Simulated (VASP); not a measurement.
# TiRh (P4/mmm) in VASP: a series of runs

Aim: see how the results for TiRh move with the level of theory and the settings. Levels: PBEsol, PBEsol+D3(BJ). Tasks: relaxation of cell and atoms.

All numbers are computed with VASP 6.6.1; they aren't measurements. Logs are shortened: lines on timing, memory, paths and dates and some standing lists are left out, and cuts for length are marked.

## 1. The cell of the first run

Symmetry: P4/mmm, No. 123, tetragonal system. Conventional cell: a = 2.988 Å, b = 2.988 Å, c = 3.350 Å, α = 90.00°, β = 90.00°, γ = 90.00°. Within 3.6 Å of Ti (site symmetry 4/mmm) lie 8 Rh at 2.70 Å and 6 Ti at 2.99 to 3.35 Å. Within 3.6 Å of Rh (site symmetry 4/mmm) lie 8 Ti at 2.70 Å and 6 Rh at 2.99 to 3.35 Å.

## 2. Relaxation of cell and atoms, PBEsol

Contents of INCAR:

```
SYSTEM = TiRh
PREC = Accurate ; ENCUT = 500
EDIFF = 1E-7 ; ISMEAR = -1
SIGMA = 0.1 ; LREAL = .FALSE.
LASPH = .TRUE. ; NELM = 120
ALGO = Normal ; ISIF = 3
LWAVE = .FALSE. ; LCHARG = .FALSE.
GGA = PS ; IBRION = 2
NSW = 100 ; EDIFFG = -0.002
GGA_COMPAT = .FALSE. ; NELMIN = 4
```

Contents of KPOINTS:

```
Automatic mesh
0
G
  12 12 10
  0 0 0
```

Contents of POSCAR:

```
TiRh
1.0
    2.9880000000      0.0000000000      0.0000000000
    0.0000000000      2.9880000000      0.0000000000
    0.0000000000      0.0000000000      3.3500000000
Ti Rh
1 1
Direct
    0.5000000000      0.5000000000      0.5000000000
    0.0000000000      0.0000000000      0.0000000000
```

Potentials or basis: VASP PAW PBE potentials, release 64 (Ti_sv, Rh_pv).

On the command line:

```console
$ cat potpaw_PBE.64/Ti_sv/POTCAR potpaw_PBE.64/Rh_pv/POTCAR > POTCAR
$ mpirun -np 1 vasp_std > vasp.out
```

OUTCAR:

```text
SYSTEM = TiRh
   PREC = Accurate
   ENCUT = 500
   EDIFF = 1E-7
   ISMEAR = -1
   LREAL = .FALSE.
   LASPH = .TRUE.
   NELM = 120
   ISIF = 3
   GGA = PS
   IBRION = 2
   NSW = 100
   EDIFFG = -0.002
   NELMIN = 4

 ion  position               nearest neighbor table
   1  0.500  0.500  0.500-   2 2.70   2 2.70   2 2.70   2 2.70   2 2.70   2 2.70   2 2.70   2 2.70

   2  0.000  0.000  0.000-   1 2.70   1 2.70   1 2.70   1 2.70   1 2.70   1 2.70   1 2.70   1 2.70

  LATTYP: Found a simple tetragonal cell.
 ALAT       =     2.9880000000
 C/A-ratio  =     1.1211512718

  Lattice vectors:

 A1 = (   2.9880000000,   0.0000000000,   0.0000000000)
 A2 = (   0.0000000000,   2.9880000000,   0.0000000000)
 A3 = (   0.0000000000,   0.0000000000,   3.3500000000)

Analysis of symmetry for initial positions (statically):
=====================================================================
 Subroutine PRICEL returns:
 Original cell was already a primitive cell.

 Routine SETGRP: Setting up the symmetry group for a
 simple tetragonal supercell.

 Subroutine GETGRP returns: Found 16 space group operations
 (whereof 16 operations were pure point group operations)
 out of a pool of 16 trial point group operations.

The static configuration has the point symmetry D_4h.

Analysis of symmetry for dynamics (positions and initial velocities):
=====================================================================
 Subroutine PRICEL returns:
 Original cell was already a primitive cell.

 Routine SETGRP: Setting up the symmetry group for a
 simple tetragonal supercell.

 Subroutine GETGRP returns: Found 16 space group operations
 (whereof 16 operations were pure point group operations)
 out of a pool of 16 trial point group operations.

The dynamic configuration has the point symmetry D_4h.

 Subroutine INISYM returns: Found 16 space group operations
 (whereof 16 operations are pure point group operations),
 and found     1 'primitive' translations

----------------------------------------------------------------------------------------

                                     Primitive cell

  volume of cell :      29.9093

  direct lattice vectors                    reciprocal lattice vectors
     2.988000000  0.000000000  0.000000000     0.334672021  0.000000000  0.000000000
     0.000000000  2.988000000  0.000000000     0.000000000  0.334672021  0.000000000
     0.000000000  0.000000000  3.350000000     0.000000000  0.000000000  0.298507463

  length of vectors
     2.988000000  2.988000000  3.350000000     0.334672021  0.334672021  0.298507463

  position of ions in fractional coordinates (direct lattice)
     0.500000000  0.500000000  0.500000000
     0.000000000  0.000000000  0.000000000

  ion indices of the primitive-cell ions
   primitive index   ion index
                 1           1
                 2           2

----------------------------------------------------------------------------------------

 KPOINTS: Automatic mesh

Automatic generation of k-mesh.
 Grid dimensions read from file:
 generate k-points for:   12   12   10

 Generating k-lattice:

  Cartesian coordinates                     Fractional coordinates (reciprocal lattice)
     0.027889335  0.000000000  0.000000000     0.083333333  0.000000000  0.000000000
     0.000000000  0.027889335  0.000000000     0.000000000  0.083333333  0.000000000
     0.000000000  0.000000000  0.029850746     0.000000000  0.000000000  0.100000000

  Length of vectors
     0.027889335  0.027889335  0.029850746

  Shift w.r.t. Gamma in fractional coordinates (k-lattice)
     0.000000000  0.000000000  0.000000000

 Subroutine IBZKPT returns following result:
 ===========================================

 Found    168 irreducible k-points:

 Following reciprocal coordinates:
            Coordinates               Weight
  0.000000  0.000000  0.000000      1.000000
  0.083333  0.000000  0.000000      4.000000
  0.166667  0.000000  0.000000      4.000000
  0.250000  0.000000  0.000000      4.000000
  0.333333  0.000000  0.000000      4.000000
  0.416667  0.000000  0.000000      4.000000
[... 16 lines left out ...]
  0.333333  0.333333  0.000000      4.000000
  0.416667  0.333333  0.000000      8.000000
 [... further k-points ...]
   k-points           NKPTS =    168   k-points in BZ     NKDIM =    168   number of bands    NBANDS=     17
   number of dos      NEDOS =    301   number of ions     NIONS =      2
   total plane-waves  NPLWV =  13824
   dimension x,y,z NGX =    24 NGY =   24 NGZ =   24
   dimension x,y,z NGXF=    48 NGYF=   48 NGZF=   48
   ions per type =               1   1
   NGX,Y,Z   is equivalent  to a cutoff of  13.35, 13.35, 11.91 a.u.
   NGXF,Y,Z  is equivalent  to a cutoff of  26.71, 26.71, 23.82 a.u.
 SYSTEM =  TiRh
   PREC   = accura    normal or accurate (medium, high low for compatibility)
   ISTART =      0    job   : 0-new  1-cont  2-samecut
   ICHARG =      2    charge: 1-file 2-atom 10-const
   ISPIN  =      1    spin polarized calculation?
   LNONCOLLINEAR =      F non collinear calculations
   LSORBIT =      F    spin-orbit coupling
   LASPH  =      T    aspherical Exc in radial PAW
   ENCUT  =  500.0 eV  36.75 Ry    6.06 a.u.   5.45  5.45  6.11*2*pi/ulx,y,z
   NELM   =    120;   NELMIN=  4; NELMDL= -5     # of ELM steps
   EDIFF  = 0.1E-06   stopping-criterion for ELM
   LREAL  =      F    real-space projection
   EDIFFG = -.2E-02   stopping-criterion for IOM
   NSW    =    100    number of steps for IOM
   IBRION =      2    ionic relax: 0-MD 1-quasi-New 2-CG
   NFREE  =      1    steps in history (QN), initial steepest desc. (CG)
   ISIF   =      3    stress and relaxation
   ISYM   =      2    0-nonsym 1-usesym 2-fastsym
   POTIM  = 0.5000    time-step for ionic-motion
   TEBEG  =    0.0;   TEEND  =   0.0 temperature during run
   PSTRESS=    0.0 pullay stress
   NELECT =      27.0000    total number of electrons
   NUPDOWN=      -1.0000    fix difference up-down
   EMIN   =  10.00;   EMAX   =-10.00  energy-range for DOS
   EFERMI =   0.00;   METHOD = LEGACY
   ISMEAR =    -1;   SIGMA  =   0.10  broadening in eV -4-tet -1-fermi 0-gaus
   EFERMI_NEDOS =   21; number of points for ismear=-14 and -15
   IALGO  =     38    algorithm
   IMIX   =      4    mixing-type and parameters
     AMIX     =   0.40;   BMIX     =  1.00
     AMIX_MAG =   1.60;   BMIX_MAG =  1.00
  volume/ion in A,a.u.               =      14.95       100.92
  Fermi-wavevector in a.u.,A,eV,Ry     =   1.582198  2.989920 34.060139  2.503350
  Thomas-Fermi vector in A             =   2.682157
   LORBIT       =      0    0 simple, 1 ext, 2 COOP (PROOUT), +10 PAW based schemes
   GGA     = PS    functional components
   LHFCALC =     F    Hartree Fock is set to
   AEXX    =    0.0000 exact exchange contribution
   IVDW    =     0    specifies the selected vdW correction
   LEPSILON=     F    determine dielectric tensor
   LRPA    =     F    only Hartree local field effects (RPA)
 conjugate gradient relaxation of ions
 non-spin polarized calculation
  energy-cutoff  :      500.00
  volume of cell :       29.91
 maximum number of plane-waves:       778
 NGX is ok and might be reduce to    24
   NGX = 11   NGY = 11   NGZ = 13

--------------------------------------- Ionic step        1  -------------------------------------------

 number of electron      26.9999984 magnetization

 Free energy of the ion-electron system (eV)
  ---------------------------------------------------
  ext. energy  EPLUGINS =         0.00000000
  ---------------------------------------------------
  free energy    TOTEN  =       -17.97901473 eV

  energy without entropy =      -17.89973555  energy(sigma->0) =      -17.93937514

------------------------ aborting loop because EDIFF is reached ----------------------------------------

  FORCE on cell =-STRESS in cart. coord.  units (eV):
  Direction    XX          YY          ZZ          XY          YZ          ZX
  --------------------------------------------------------------------------------------
  -------------------------------------------------------------------------------------
  Total       -1.3626695     -1.3626695     -0.9528535      0.0000000      0.0000000      0.0000000
  in kB      -72.9953379    -72.9953379    -51.0423597      0.0000000      0.0000000      0.0000000
  external PRESSURE =     -65.6776785 kB  Pullay stress =       0.0000000 kB
[... 273 lines left out ...]
  energy  without entropy=      -17.9331373893  energy(sigma->0) =      -17.96958812

--------------------------------------- Ionic step        9  -------------------------------------------

 number of electron      27.0000000 magnetization

 Free energy of the ion-electron system (eV)
  ---------------------------------------------------
  ext. energy  EPLUGINS =         0.00000000
  ---------------------------------------------------
  free energy    TOTEN  =       -18.00610029 eV

  energy without entropy =      -17.93334601  energy(sigma->0) =      -17.96972315

 E-fermi :  11.0109     XC(G=0): -13.2317

 val. band max:       10.9864580949   @ k =   0.5000   0.4167   0.5000
 cond. band min:      11.0135546834   @ k =   0.4167   0.4167   0.1000
 fundamental gap:      0.0270965885
 Fermi energy:        11.0108959274

 k-point     1 :       0.0000    0.0000    0.0000
  band No.  band energies     occupation
      1     -46.0869      2.00000
      2     -35.7165      2.00000
      3     -35.6489      2.00000
      4     -35.6489      2.00000
      5     -22.3836      2.00000
      6     -22.2409      2.00000
[... 9 lines left out ...]
     16      13.7540      0.00000
     17      13.8847      0.00000
[... 443 lines left out ...]
      1     -46.0211      2.00000
      2     -35.7964      2.00000
      3     -35.7637      2.00000
      4     -35.6836      2.00000
      5     -22.5385      2.00000
      6     -22.4667      2.00000
[... 9 lines left out ...]
     16      12.9540      0.00000
     17      13.2121      0.00000

 [... further k-points ...]
[... 5 lines left out ...]
  --------------------------------------------------------------------------------------
  -------------------------------------------------------------------------------------
  Total        0.0032761      0.0032761      0.0016422      0.0000000      0.0000000     -0.0000000
  in kB        0.1817980      0.1817980      0.0911284      0.0000000      0.0000000     -0.0000000
  external PRESSURE =       0.1515748 kB  Pullay stress =       0.0000000 kB
[... 17 lines left out ...]
  FREE ENERGIE OF THE ION-ELECTRON SYSTEM (eV)
  ---------------------------------------------------
  free  energy   TOTEN  =       -18.0061002913 eV

  energy  without entropy=      -17.9333460136  energy(sigma->0) =      -17.96972315

 reached required accuracy - stopping structural energy minimisation
```

Wall time 2.4 min (1 thread of Intel Xeon 6975P-C (Granite Rapids), shared host); peak memory 0.22 GiB.

Results:

```yaml
Free_energy: -18.0061 eV
Relaxed_volume: 14.44 Å³/atom
Relaxed_cell: a = 2.920 Å, b = 2.920 Å, c = 3.387 Å, α = 90.00°, β = 90.00°, γ = 90.00°
Space_group_after_relaxing_to_0.1_Å: P4/mmm (No. 123)
Energy_gained_by_relaxing: 13.5 meV/atom
Ionic_steps: 9
Pressure_after_relaxing: 0.0 GPa
Band_gap_on_the_k_mesh: zero (an odd number of electrons rules out a gap without spin polarisation)
```

The path:
```csv
step,energy change (eV),largest force (eV/Å),pressure (GPa),volume (Å³)
1,0.0000,0.0000,-6.57,29.91
2,0.0367,0.0000,13.08,27.33
3,-0.0224,0.0000,0.07,28.89
4,-0.0224,0.0000,0.21,28.87
5,-0.0248,0.0000,0.18,28.87
6,-0.0271,0.0000,0.16,28.85
7,-0.0271,0.0000,0.16,28.85
8,-0.0270,0.0000,-0.35,28.93
9,-0.0271,0.0000,0.02,28.87
```

Final structure:
```xyz
2
Lattice="2.9197 0.0000 0.0000 0.0000 2.9197 0.0000 0.0000 0.0000 3.3868" Properties=species:S:1:pos:R:3 pbc="T T T"
Ti    1.4599    1.4599    1.6934
Rh    0.0000    0.0000    0.0000
```

Caveat: the PAW data sets were made with another functional, which shifts forces and pressure a little.

(Continued in part 2 of 2.)

The gap in the log of VASP goes by the Fermi energy; the results here count the filled bands.